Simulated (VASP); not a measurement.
# Si: single point with BLYP+D3(BJ)

The system is Si.

```
Si
1.0
     0.00000    2.72185    2.72185
     2.72185    0.00000    2.72185
     2.72185    2.72185    0.00000
Si
2
Direct
  0.50000 0.50000 0.50000
  0.75000 0.75000 0.75000
```

```json
{
 "Program": "VASP 6.6.1",
 "Task": "single point",
 "Functional": "BLYP",
 "Dispersion": "D3(BJ)",
 "Potentials or basis": "VASP PAW PBE potentials, release 64 (Si)",
 "Cutoff": "520 eV",
 "k mesh": "8 × 8 × 8",
 "Occupations": "fermi-dirac, width 0.05 eV",
 "Spin": "no spin polarisation"
}
```

```yaml
Pressure: -1.2 GPa
Band_gap_on_the_k_mesh: 0.85 eV, indirect (least direct gap 2.70 eV)
Dispersion_energy_per_atom: -0.693 eV
```

Levels at points of the mesh, in eV from the valence-band top:
| k point | band 2 | band 3 | band 4 | band 5 | band 6 | band 7 |
| --- | --- | --- | --- | --- | --- | --- |
| (0.00, 0.00, 0.00) | 0.00 | 0.00 | 0.00 | 2.70 | 2.70 | 2.70 |
| (0.50, 0.00, 0.00) | -6.83 | -1.16 | -1.16 | 1.61 | 3.53 | 3.53 |
| (0.50, 0.50, 0.00) | -7.75 | -2.76 | -2.76 | 0.96 | 0.96 | 10.10 |

Wall time 18 s on 1 thread of Intel Xeon 6975P-C, with other jobs on the host, peak memory 0.17 GiB.

Caveat: the PAW data sets were made with another functional, which shifts forces and pressure a little. A k mesh can miss the band edges.
